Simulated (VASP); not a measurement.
# NbAl3 (I4/mmm) in VASP: notebook

NbAl3 is run at these levels: PBEsol; tasks: single point.

Everything below comes from runs of VASP 6.6.1. Logs are shortened: lines on timing, memory, paths and dates and some standing lists are left out, and cuts for length are marked.

## (1) The cell of the first run

It takes space group I4/mmm (No. 139, tetragonal). Conventional cell: a = 3.941 Å, b = 3.941 Å, c = 8.424 Å, α = 90.00°, β = 90.00°, γ = 90.00°. Nb (site symmetry 4/mmm) has 12 Al at 2.79 to 2.88 Å within 3.7 Å. Al (site symmetry 4/mmm) has 4 Nb at 2.79 Å and 8 Al at 2.88 Å within 3.7 Å. Within 3.7 Å of Al (site symmetry -4m2) lie 8 Al at 2.79 to 2.88 Å and 4 Nb at 2.88 Å.

## (2) Single point, PBEsol (Zr replaced by Nb, lengths x 0.988, strained)

The input, INCAR:

```
PREC     = Accurate       # precision mode
ENCUT    = 520            # plane-wave cutoff, eV
EDIFF    = 1E-7           # SCF threshold, eV
ISMEAR   = 0              # smearing method
SIGMA    = 0.1            # smearing width, eV
LREAL    = False          # projectors in reciprocal space
LASPH    = True           # aspherical terms in the spheres
NELM     = 100            # most SCF steps
ALGO     = Normal         # electronic algorithm
ISIF     = 2              # what is computed and relaxed
LWAVE    = False          # write WAVECAR
LCHARG   = False          # write CHGCAR
GGA      = PS             # functional
NBANDS   = 19             # bands
```

The input, KPOINTS:

```
Automatic mesh
0
Gamma
  16 16 16
```

The input, POSCAR:

```
NbAl3
1.0
   -1.9706739548      1.9706739548      4.2117926051
    1.9706739548     -1.9706739548      4.2117926051
    1.9706739548      1.9706739548     -4.2117926051
Nb Al
1 3
Direct
    0.0000000000      0.0000000000      0.0000000000
    0.5000000000      0.5000000000      0.0000000000
    0.7500000000      0.2500000000      0.5000000000
    0.2500000000      0.7500000000      0.5000000000
```

Potentials or basis: VASP PAW PBE potentials, release 64 (Nb_sv, Al).

Run with:

```sh
$ cat potpaw_PBE.64/Nb_sv/POTCAR potpaw_PBE.64/Al/POTCAR > POTCAR
$ mpirun -np 1 vasp_std > vasp.out
```

OUTCAR:

```text
PREC = Accurate
   ENCUT = 520
   EDIFF = 1E-7
   ISMEAR = 0
   LREAL = False
   LASPH = True
   NELM = 100
   ISIF = 2
   GGA = PS

 ion  position               nearest neighbor table
   1  0.000  0.000  0.000-   2 2.79   2 2.79   2 2.79   2 2.79   4 2.88   3 2.88   4 2.88   4 2.88
                             3 2.88   3 2.88   4 2.88   3 2.88
   2  0.500  0.500  0.000-   1 2.79   1 2.79   1 2.79   1 2.79   4 2.88   3 2.88   4 2.88   3 2.88
                             4 2.88   4 2.88   3 2.88   3 2.88
   3  0.750  0.250  0.500-   4 2.79   4 2.79   4 2.79   4 2.79   2 2.88   1 2.88   2 2.88   1 2.88
                             2 2.88   2 2.88   1 2.88   1 2.88
   4  0.250  0.750  0.500-   3 2.79   3 2.79   3 2.79   3 2.79   2 2.88   1 2.88   2 2.88   2 2.88
                             1 2.88   1 2.88   2 2.88   1 2.88

  LATTYP: Found a body centered tetragonal cell.
 ALAT       =     3.9413479096
 C/A-ratio  =     2.1372346221

  Lattice vectors:

 A1 = (  -1.9706739548,   1.9706739548,   4.2117926051)
 A2 = (   1.9706739548,  -1.9706739548,   4.2117926051)
 A3 = (   1.9706739548,   1.9706739548,  -4.2117926051)

Analysis of symmetry for initial positions (statically):
=====================================================================
 Subroutine PRICEL returns:
 Original cell was already a primitive cell.

 Routine SETGRP: Setting up the symmetry group for a
 body centered tetragonal supercell.

 Subroutine GETGRP returns: Found 16 space group operations
 (whereof 16 operations were pure point group operations)
 out of a pool of 16 trial point group operations.

The static configuration has the point symmetry D_4h.

Analysis of symmetry for dynamics (positions and initial velocities):
=====================================================================
 Subroutine PRICEL returns:
 Original cell was already a primitive cell.

 Routine SETGRP: Setting up the symmetry group for a
 body centered tetragonal supercell.

 Subroutine GETGRP returns: Found 16 space group operations
 (whereof 16 operations were pure point group operations)
 out of a pool of 16 trial point group operations.

The dynamic configuration has the point symmetry D_4h.

 Subroutine INISYM returns: Found 16 space group operations
 (whereof 16 operations are pure point group operations),
 and found     1 'primitive' translations

----------------------------------------------------------------------------------------

                                     Primitive cell

  volume of cell :      65.4269

  direct lattice vectors                    reciprocal lattice vectors
    -1.970673955  1.970673955  4.211792605     0.000000000  0.253720307  0.118714297
     1.970673955 -1.970673955  4.211792605     0.253720307  0.000000000  0.118714297
     1.970673955  1.970673955 -4.211792605     0.253720307  0.253720307  0.000000000

  length of vectors
     5.050377077  5.050377077  5.050377077     0.280119757  0.280119757  0.358814699

  position of ions in fractional coordinates (direct lattice)
     0.000000000  0.000000000  0.000000000
     0.500000000  0.500000000  0.000000000
     0.750000000  0.250000000  0.500000000
     0.250000000  0.750000000  0.500000000

  ion indices of the primitive-cell ions
   primitive index   ion index
                 1           1
                 2           2
                 3           3
                 4           4

----------------------------------------------------------------------------------------

 KPOINTS: Automatic mesh

Automatic generation of k-mesh.
 Grid dimensions read from file:
 generate k-points for:   16   16   16

 Generating k-lattice:

  Cartesian coordinates                     Fractional coordinates (reciprocal lattice)
     0.000000000  0.015857519  0.007419644     0.062500000 -0.000000000  0.000000000
     0.015857519  0.000000000  0.007419644    -0.000000000  0.062500000  0.000000000
     0.015857519  0.015857519  0.000000000     0.000000000  0.000000000  0.062500000

  Length of vectors
     0.017507485  0.017507485  0.022425919

  Shift w.r.t. Gamma in fractional coordinates (k-lattice)
     0.000000000  0.000000000  0.000000000

 Subroutine IBZKPT returns following result:
 ===========================================

 Found    349 irreducible k-points:

 Following reciprocal coordinates:
            Coordinates               Weight
  0.000000  0.000000  0.000000      1.000000
  0.062500 -0.000000  0.000000      8.000000
  0.125000 -0.000000  0.000000      8.000000
  0.187500 -0.000000  0.000000      8.000000
  0.250000 -0.000000  0.000000      8.000000
  0.312500 -0.000000  0.000000      8.000000
[... 16 lines left out ...]
 -0.125000  0.062500 -0.000000     16.000000
 -0.062500  0.062500  0.000000      4.000000
 [... further k-points ...]
   k-points           NKPTS =    349   k-points in BZ     NKDIM =    349   number of bands    NBANDS=     19
   number of dos      NEDOS =    301   number of ions     NIONS =      4
   total plane-waves  NPLWV =  64000
   dimension x,y,z NGX =    40 NGY =   40 NGZ =   40
   dimension x,y,z NGXF=    80 NGYF=   80 NGZF=   80
   ions per type =               1   3
   NGX,Y,Z   is equivalent  to a cutoff of  13.17, 13.17, 13.17 a.u.
   NGXF,Y,Z  is equivalent  to a cutoff of  26.33, 26.33, 26.33 a.u.
 SYSTEM =  unknown system
   PREC   = accura    normal or accurate (medium, high low for compatibility)
   ISTART =      0    job   : 0-new  1-cont  2-samecut
   ICHARG =      2    charge: 1-file 2-atom 10-const
   ISPIN  =      1    spin polarized calculation?
   LNONCOLLINEAR =      F non collinear calculations
   LSORBIT =      F    spin-orbit coupling
   LASPH  =      T    aspherical Exc in radial PAW
   ENCUT  =  520.0 eV  38.22 Ry    6.18 a.u.   9.39  9.39  9.39*2*pi/ulx,y,z
   NELM   =    100;   NELMIN=  2; NELMDL= -5     # of ELM steps
   EDIFF  = 0.1E-06   stopping-criterion for ELM
   LREAL  =      F    real-space projection
   EDIFFG = 0.1E-05   stopping-criterion for IOM
   NSW    =      0    number of steps for IOM
   IBRION =     -1    ionic relax: 0-MD 1-quasi-New 2-CG
   NFREE  =      0    steps in history (QN), initial steepest desc. (CG)
   ISIF   =      2    stress and relaxation
   ISYM   =      2    0-nonsym 1-usesym 2-fastsym
   POTIM  = 0.5000    time-step for ionic-motion
   TEBEG  =    0.0;   TEEND  =   0.0 temperature during run
   PSTRESS=    0.0 pullay stress
   NELECT =      22.0000    total number of electrons
   NUPDOWN=      -1.0000    fix difference up-down
   EMIN   =  10.00;   EMAX   =-10.00  energy-range for DOS
   EFERMI =   0.00;   METHOD = LEGACY
   ISMEAR =     0;   SIGMA  =   0.10  broadening in eV -4-tet -1-fermi 0-gaus
   EFERMI_NEDOS =   21; number of points for ismear=-14 and -15
   IALGO  =     38    algorithm
   IMIX   =      4    mixing-type and parameters
     AMIX     =   0.40;   BMIX     =  1.00
     AMIX_MAG =   1.60;   BMIX_MAG =  1.00
  volume/ion in A,a.u.               =      16.36       110.38
  Fermi-wavevector in a.u.,A,eV,Ry     =   1.138405  2.151274 17.632694  1.295966
  Thomas-Fermi vector in A             =   2.275110
   LORBIT       =      0    0 simple, 1 ext, 2 COOP (PROOUT), +10 PAW based schemes
   GGA     = PS    functional components
   LHFCALC =     F    Hartree Fock is set to
   AEXX    =    0.0000 exact exchange contribution
   IVDW    =     0    specifies the selected vdW correction
   LEPSILON=     F    determine dielectric tensor
   LRPA    =     F    only Hartree local field effects (RPA)
 non-spin polarized calculation
 Gauss-broadening in eV      SIGMA  =   0.10
  energy-cutoff  :      520.00
  volume of cell :       65.43
 maximum number of plane-waves:      1788
 NGX is ok and might be reduce to    40
   NGX = 19   NGY = 19   NGZ = 19

 number of electron      22.0000000 magnetization

 Free energy of the ion-electron system (eV)
  ---------------------------------------------------
  ext. energy  EPLUGINS =         0.00000000
  ---------------------------------------------------
  free energy    TOTEN  =       -24.80851198 eV

  energy without entropy =      -24.80541267  energy(sigma->0) =      -24.80696232

 E-fermi :   9.0009     XC(G=0): -11.0196

 val. band max:        8.9862308543   @ k =   0.5000   0.5000   0.3750
 cond. band min:       9.0028968124   @ k =  -0.3750  -0.4375   0.3750
 fundamental gap:      0.0166659582
 Fermi energy:         9.0009265438

 k-point     1 :       0.0000    0.0000    0.0000
  band No.  band energies     occupation
      1     -45.4668      2.00000
      2     -21.6639      2.00000
      3     -21.6639      2.00000
      4     -21.4755      2.00000
      5      -1.1493      2.00000
      6       5.6695      2.00000
[... 11 lines left out ...]
     18      13.8996      0.00000
     19      14.6682      0.00000

 k-point     2 :       0.0625   -0.0000    0.0000
  band No.  band energies     occupation
      1     -45.4667      2.00000
      2     -21.6658      2.00000
      3     -21.6637      2.00000
      4     -21.4755      2.00000
      5      -1.0996      2.00000
      6       5.5701      2.00000
[... 11 lines left out ...]
     18      13.9423      0.00000
     19      14.8817      0.00000

 k-point     3 :       0.1250   -0.0000    0.0000
  band No.  band energies     occupation
      1     -45.4665      2.00000
      2     -21.6713      2.00000
      3     -21.6634      2.00000
      4     -21.4754      2.00000
      5      -0.9514      2.00000
      6       5.2879      2.00000
[... 11 lines left out ...]
     18      14.1778      0.00000
     19      15.3585      0.00000

 k-point     4 :       0.1875   -0.0000    0.0000
  band No.  band energies     occupation
      1     -45.4662      2.00000
      2     -21.6795      2.00000
      3     -21.6628      2.00000
      4     -21.4752      2.00000
      5      -0.7073      2.00000
      6       4.8563      2.00000
[... 407 lines left out ...]
     18      14.3279      0.00000
     19      15.2750      0.00000

 k-point    23 :      -0.1250    0.0625   -0.0000
  band No.  band energies     occupation
      1     -45.4664      2.00000
      2     -21.6711      2.00000
      3     -21.6652      2.00000
      4     -21.4750      2.00000
      5      -0.9375      2.00000
      6       5.5935      2.00000
[... 11 lines left out ...]
     18      14.2584      0.00000
     19      15.1778      0.00000

 k-point    24 :      -0.0625    0.0625    0.0000
  band No.  band energies     occupation
      1     -45.4667      2.00000
      2     -21.6658      2.00000
      3     -21.6655      2.00000
      4     -21.4753      2.00000
      5      -1.0678      2.00000
      6       5.7403      2.00000
[... 11 lines left out ...]
     18      13.8432      0.00000
     19      15.0125      0.00000

 [... further k-points ...]

------------------------ aborting loop because EDIFF is reached ----------------------------------------

  FORCE on cell =-STRESS in cart. coord.  units (eV):
  Direction    XX          YY          ZZ          XY          YZ          ZX
  --------------------------------------------------------------------------------------
  -------------------------------------------------------------------------------------
  Total       -3.5704550     -3.5704550      0.5961463      0.0000000      0.0000000     -0.0000000
  in kB      -87.4334505    -87.4334505     14.5984561      0.0000000      0.0000000     -0.0000000
  external PRESSURE =     -53.4228150 kB  Pullay stress =       0.0000000 kB

 VOLUME and BASIS-vectors are now :
 -----------------------------------------------------------------------------
  energy-cutoff  :      520.00
  volume of cell :       65.43
      direct lattice vectors                 reciprocal lattice vectors
    -1.970673955  1.970673955  4.211792605     0.000000000  0.253720307  0.118714297
     1.970673955 -1.970673955  4.211792605     0.253720307  0.000000000  0.118714297
     1.970673955  1.970673955 -4.211792605     0.253720307  0.253720307  0.000000000

 POSITION                                       TOTAL-FORCE (eV/Angst)
 -----------------------------------------------------------------------------------
      0.00000      0.00000      0.00000        -0.000000     -0.000000     -0.000000
      0.00000      0.00000      4.21179        -0.000000     -0.000000     -0.000000
      0.00000      1.97067      2.10590         0.000000     -0.000000      0.000000
      1.97067      0.00000      2.10590        -0.000000      0.000000      0.000000
 -----------------------------------------------------------------------------------
    total drift:                               -0.000000     -0.000000      0.000000

  FREE ENERGIE OF THE ION-ELECTRON SYSTEM (eV)
  ---------------------------------------------------
  free  energy   TOTEN  =       -24.8085119771 eV

  energy  without entropy=      -24.8054126656  energy(sigma->0) =      -24.80696232
```

Wall time 9.6 min (1 thread of Intel Xeon Platinum 8375C at 2.90GHz (Ice Lake), shared host); peak memory 0.55 GiB.

What came out:

```yaml
Free_energy: -24.8085 eV
Pressure: -5.3 GPa
Band_gap_on_the_k_mesh: zero (bands 11 and 12 overlap by 0.29 eV)
```

Stress tensor (GPa, compression positive):
```
-8.74  0.00  0.00
 0.00 -8.74  0.00
 0.00  0.00  1.46
```

Caveat: the cell differs from its parent crystal (Zr replaced by Nb, lengths x 0.988, strained); the cell stands under tension; the PAW data sets were made with another functional, which shifts forces and pressure a little.

[end of part 1 of 2]
